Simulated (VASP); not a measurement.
# LiMg2 (P1) in VASP: further runs, part 2 of 2

VASP 6.6.1.

## (4) Single point, r2SCAN+D3(BJ)

Input file POSCAR:

```
LiMg2
1.0
   -3.2516270000     -5.6319820000      0.0000000000
    4.8774400000     -2.8159910000      0.0000000000
    0.0000000000      0.0000000000     15.7215200000
Li Mg
8 16
Direct
    0.4902489651      0.3524608753      0.5856749220
    0.5416674099      0.7145757559      0.3936260616
    0.2483085891      0.7918102350      0.5911260489
    0.3485030026      0.1466756685      0.4566543184
   -0.0617133338      0.3232497494      0.5555315262
    0.0494727157      0.6282941088      0.4058004570
    0.7114648701      0.9255507769      0.5819666292
    0.8036191227      0.0457144807      0.3796706680
    0.4581726889      0.3280833154      0.9297828709
    0.5001310287      0.6748498303      0.7725843303
    0.5335917198      0.3956053264      0.2532897582
    0.4604019203      0.7589955622      0.0958431500
    0.1778771188      0.9033406956      0.9373457528
    0.2724981303      0.0876407045      0.7515558292
    0.3004885976      0.8075500338      0.2533724474
    0.2504745032      0.2232010353      0.1128898478
    0.0454687105      0.3791635134      0.9045944667
    0.0631414757      0.5983287395      0.7652695159
   -0.0463605605      0.3813584072      0.2258496634
   -0.0466073379      0.6540829455      0.0889608638
    0.6783061325      0.8292256870      0.9224298923
    0.7676573729      0.2182775064      0.7572931879
    0.7991943851      0.8291402951      0.2345320300
    0.7633386927      0.1284060293      0.0667747139
```

Input file INCAR.step1:

```
PREC = Accurate ; ENCUT = 520
ISMEAR = -1 ; SIGMA = 0.16
LREAL = Auto ; LASPH = True
NELM = 100 ; NBANDS = 46
GGA = PE ; ALGO = Normal
EDIFF = 1E-4 ; LWAVE = True
LCHARG = False
```

Input file INCAR.step2:

```
PREC = Accurate ; ENCUT = 520
EDIFF = 1E-6 ; ISMEAR = -1
SIGMA = 0.16 ; LREAL = Auto
LASPH = True ; NELM = 100
ALGO = Normal ; ISIF = 2
LWAVE = False ; LCHARG = False
METAGGA = R2SCAN ; LMIXTAU = True
IVDW = 12 ; VDW_S6 = 1.0
VDW_S8 = 0.78981345 ; VDW_A1 = 0.49484001
VDW_A2 = 5.73083694 ; NBANDS = 46
ISTART = 1
```

Input file KPOINTS:

```
regular mesh
0
Gamma
  2 2 1
```

Potentials or basis: VASP PAW PBE potentials, release 64 (Li_sv, Mg).

The run is started by

```sh
> cat potpaw_PBE.64/Li_sv/POTCAR potpaw_PBE.64/Mg/POTCAR > POTCAR
> cp INCAR.step1 INCAR
> mpirun -np 1 vasp_std > vasp.out
> cp INCAR.step2 INCAR
> mpirun -np 1 vasp_std > vasp.out
```

OUTCAR:

```text
PREC = Accurate
   ENCUT = 520
   EDIFF = 1E-6
   ISMEAR = -1
   LREAL = Auto
   LASPH = True
   NELM = 100
   ISIF = 2
   METAGGA = R2SCAN
   IVDW = 12
   ISTART = 1
 IVDW          = 12

 ion  position               nearest neighbor table
   1  0.490  0.352  0.586-   4 2.51
   2  0.542  0.715  0.394-   8 2.54  15 2.76  11 2.85  23 3.08
   3  0.248  0.792  0.591-  14 3.03
   4  0.349  0.147  0.457-   1 2.51
   5  0.938  0.323  0.556-
   6  0.049  0.628  0.406-  15 3.07
   7  0.711  0.926  0.582-
   8  0.804  0.046  0.380-   2 2.54  23 2.59
   9  0.458  0.328  0.930-  17 2.73  13 3.01  24 3.14  21 3.16  10 3.16  21 3.17  16 3.23  14 3.34
                            22 3.43  12 3.56
  10  0.500  0.675  0.773-  21 2.77  14 2.78  18 2.88  22 3.11   9 3.16  22 3.53  13 3.57  14 3.64

  11  0.534  0.396  0.253-  19 2.77  15 2.77   2 2.85  23 3.01  16 3.03  12 3.25  24 3.62  23 3.64
                            15 3.64
  12  0.460  0.759  0.096-  15 2.70  24 2.90  16 2.96  21 3.10  23 3.12  13 3.20  11 3.25  20 3.26
                            16 3.32  20 3.35   9 3.56
[... 238 lines left out ...]
  band No.  band energies     occupation
      1     -47.1912      2.00000
      2     -47.0978      2.00000
      3     -47.0451      2.00000
      4     -47.0272      2.00000
      5     -46.9838      2.00000
      6     -46.9811      2.00000
[... 161 lines left out ...]
     39       4.1866      0.00000
     40       4.3933      0.00000
 [bands above 40 left out]

------------------------ aborting loop because EDIFF is reached ----------------------------------------

 Edisp (eV)   -2.54509

 E8    (eV) :    -0.8649

  FORCE on cell =-STRESS in cart. coord.  units (eV):
  Direction    XX          YY          ZZ          XY          YZ          ZX
  --------------------------------------------------------------------------------------
  -------------------------------------------------------------------------------------
  Total       5.26318    -2.91225    -2.64883    -7.02923     0.83266    -0.15790
  in kB      14.64444    -8.10313    -7.37018   -19.55835     2.31682    -0.43936
  external pressure =       -0.28 kB  Pullay stress =        0.00 kB

 VOLUME and BASIS-vectors are now :
 -----------------------------------------------------------------------------
  energy-cutoff  :      520.00
  volume of cell :      575.82
      direct lattice vectors                 reciprocal lattice vectors
    -3.251627000 -5.631982000  0.000000000    -0.076884593 -0.133168036  0.000000000
     4.877440000 -2.815991000  0.000000000     0.153769186 -0.088778700  0.000000000
     0.000000000  0.000000000 15.721520000     0.000000000  0.000000000  0.063607081

 POSITION                                       TOTAL-FORCE (eV/Angst)
 -----------------------------------------------------------------------------------
      0.12500     -3.75360      9.20770         0.331469     -0.143117      0.619882
      1.72400     -5.06290      6.18840        -0.517730      0.272302      0.565848
      3.05460     -3.62820      9.29340         0.128433      0.115577      0.012583
     -0.41780     -2.37580      7.17930         0.124390      0.275227     -0.757781
     -1.47433     -6.19468      8.73380         0.043644     -0.338008      0.341836
      2.90360     -2.04790      6.37980        -0.076494     -0.050691     -0.088588
[... 16 lines left out ...]
      1.44540     -6.83590      3.68720         1.247120     -0.057770      0.251306
     -1.85580     -4.66070      1.04980         0.669105     -0.672715      0.323983
 -----------------------------------------------------------------------------------
    total drift:                                0.057766     -0.014021      0.037751

  FREE ENERGIE OF THE ION-ELECTRON SYSTEM (eV)
  ---------------------------------------------------
  free  energy   TOTEN  =       -84.0446476174 eV

  energy  without entropy=      -83.2794363003  energy(sigma->0) =      -83.66204196
```

OSZICAR.step1:

```text
N       E                     dE             d eps       ncg     rms          rms(c)
DAV:   1     0.208775347555E+03    0.20878E+03   -0.19523E+04   408   0.101E+03
DAV:   2     0.809225415506E+01   -0.20068E+03   -0.18494E+03   408   0.211E+02
DAV:   3    -0.271706243480E+02   -0.35263E+02   -0.34132E+02   572   0.561E+01
DAV:   4    -0.357093332680E+02   -0.85387E+01   -0.83880E+01   648   0.325E+01
DAV:   5    -0.373747332506E+02   -0.16654E+01   -0.16641E+01   568   0.960E+00    0.392E+00
DAV:   6    -0.369626886103E+02    0.41204E+00   -0.87974E+00   444   0.823E+00    0.299E+00
DAV:   7    -0.358863517390E+02    0.10763E+01   -0.26633E+00   454   0.400E+00    0.165E+00
DAV:   8    -0.358517181811E+02    0.34634E-01   -0.55030E-01   528   0.170E+00    0.500E-01
DAV:   9    -0.358449232491E+02    0.67949E-02   -0.91262E-02   504   0.792E-01    0.252E-01
DAV:  10    -0.358425920137E+02    0.23312E-02   -0.10899E-02   456   0.313E-01    0.144E-01
DAV:  11    -0.358420432946E+02    0.54872E-03   -0.25840E-03   432   0.164E-01    0.731E-02
DAV:  12    -0.358419425243E+02    0.10077E-03   -0.78071E-04   416   0.851E-02    0.192E-02
DAV:  13    -0.358419357135E+02    0.68108E-05   -0.83268E-05   256   0.348E-02
   1 F= -.35841936E+02 E0= -.35430282E+02  d E =-.823307E+00
```

Wall time 13 min (1 thread of Intel Xeon Platinum 8488C (Sapphire Rapids), shared host); peak memory 0.62 GiB.

Results:

* Free energy: -84.0446 eV
* Largest force: 1.964 eV/Å
* Band gap on the k mesh: zero (bands 28 and 29 overlap by 0.21 eV)
* Dispersion energy per atom: -0.106 eV

Forces on the atoms (eV/Å):
```
Li   0.331 -0.143  0.620
Li  -0.518  0.272  0.566
Li   0.128  0.116  0.013
Li   0.124  0.275 -0.758
Li   0.044 -0.338  0.342
Li  -0.076 -0.051 -0.089
Li  -0.596  0.259  0.189
Li   0.721 -0.738  0.634
Mg  -0.298 -0.906 -0.091
Mg  -0.709 -0.024 -0.534
Mg  -0.773  0.862 -0.052
Mg  -0.875  0.218 -0.793
Mg  -0.598  0.206 -0.170
Mg   0.890 -0.210  0.092
Mg   1.386  0.380  0.424
Mg  -0.277 -0.029 -0.701
Mg   0.277  1.299  1.447
Mg   1.247 -0.357 -1.390
Mg  -1.461 -0.002  1.269
Mg  -0.125 -0.445 -1.549
Mg  -0.298 -0.520 -0.120
Mg  -0.461  0.607  0.078
Mg   1.247 -0.058  0.251
Mg   0.669 -0.673  0.324
```

Caveat: the k points lie up to 0.56 Å⁻¹ apart; the cutoff is under 1.25 times the usual one of these potentials, so pressure, stress and relaxed cells hold a basis-set (Pulay) error; the PAW data sets were made with another functional, which shifts forces and pressure a little.

## (5) Summary

```csv
cell,gap on the mesh (eV),largest force (eV/Å)
"as given, atomic positions A",none,0.85
"as given, atomic positions B",none,1.49
"as given, atomic positions C",none,1.96
```

Alike in all rows: task single point; level r2SCAN+D3(BJ); potentials or basis VASP PAW PBE potentials, release 64 (Li_sv, Mg); no spin polarisation; k mesh 2 × 2 × 1; cutoff (eV) 520; smearing fermi-dirac 0.16 eV.

Caveats: all runs use coarse meshes; the cutoff is under 1.25 times the usual one of these potentials, so pressure, stress and relaxed cells hold a basis-set (Pulay) error; the PAW data sets were made with another functional, which shifts forces and pressure a little.

Total energies depend on the potentials used, so only differences within one code and one set of settings carry meaning.
